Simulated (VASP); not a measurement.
## LaRu2: free energy less that at the narrowest width against fermi-Dirac width σ, fitted and tested on a withheld row

System: LaRu2, 2 La and 4 Ru in the cell, space group Fd-3m. From the study “How SCF threshold and smearing change a VASP run on LaRu2”.

Method: convergence of r2SCAN results with the smearing; plane waves and PAW (VASP 6.6.1). Forces vanish by symmetry in this cell, so the series can't test them.

One cell and one 5×5×5 mesh.

The table, with one value held back:

```
Fermi-Dirac width σ (eV)  free energy less that at the narrowest width (meV/atom)
                    0.01                                                      0.0
                    0.05                                                     -4.4
                     0.1                                                    -18.3
                     0.2                                                        ?
                     0.5                                                   -476.6
```

**Question.** Fit the rows given and predict the free energy less that at the narrowest width at fermi-Dirac width σ = 0.2 eV.

**Law.** In a metal whose density of states N is smooth at the Fermi level, smearing lowers the free energy by π² N σ²/6; the slope and curvature of N add a term in σ⁴, so the fit is a parabola in s = σ². In symbols, F = c0 + c1 s + c2 s², with free energy less that at the narrowest width in meV/atom.

**Fit.** Least squares on 4 rows gives c0 = 0.19946, c1 = -1847.05 and c2 = -240.597.

| Fermi-Dirac width σ (eV) | s | computed | fit | computed − fit |
| --- | --- | --- | --- | --- |
| 0.01 | 1.000e-4 | 0.0 | 0.01 | -0.01 |
| 0.05 | 0.0025 | -4.4 | -4.42 | 0.02 |
| 0.1 | 0.01 | -18.3 | -18.30 | 0.00 |
| 0.5 | 0.25 | -476.6 | -476.60 | 0.00 |

The linear term gives N = 1.1 states per eV and atom, an average over the width; on a finite mesh the narrowest widths see single levels, not a smooth N.

**Prediction.** At fermi-Dirac width σ = 0.2 eV, s = 0.04, so the law predicts -74.07 meV/atom. The computed value is -78.6 meV/atom, 4.53 below the prediction. The row lies between fitted rows, so this is an interpolation.

Wall times in the study that this comes from, which may hold more runs than are used here (VASP, SCF, r2SCAN, LaRu2, 6 atoms, k-mesh 5×5×5, cutoff 400 eV): 17 runs, 25 to 66 s each, on 4 MPI ranks of AMD EPYC 9R45 (Zen 5), shared host.

[Lines on the potential files, build, host, timing and source positions are cut from VASP's logs without a mark.]

[Logs are printed without paths, hosts, clocks, repeated set-up lines and the standing remarks that a program may print on its own settings, such as how far it seeks lower states.]

[Hosts, paths, dates, database ids (printed as entryN), source tags and the programs' standing remarks are cut or masked in the printed files.]

[A measured line is paired with the nearest computed mode of its activity, which favours agreement.]

[In band tables of VASP the shares of atoms and orbitals are scaled to a sum of 1 inside the atoms' spheres.]
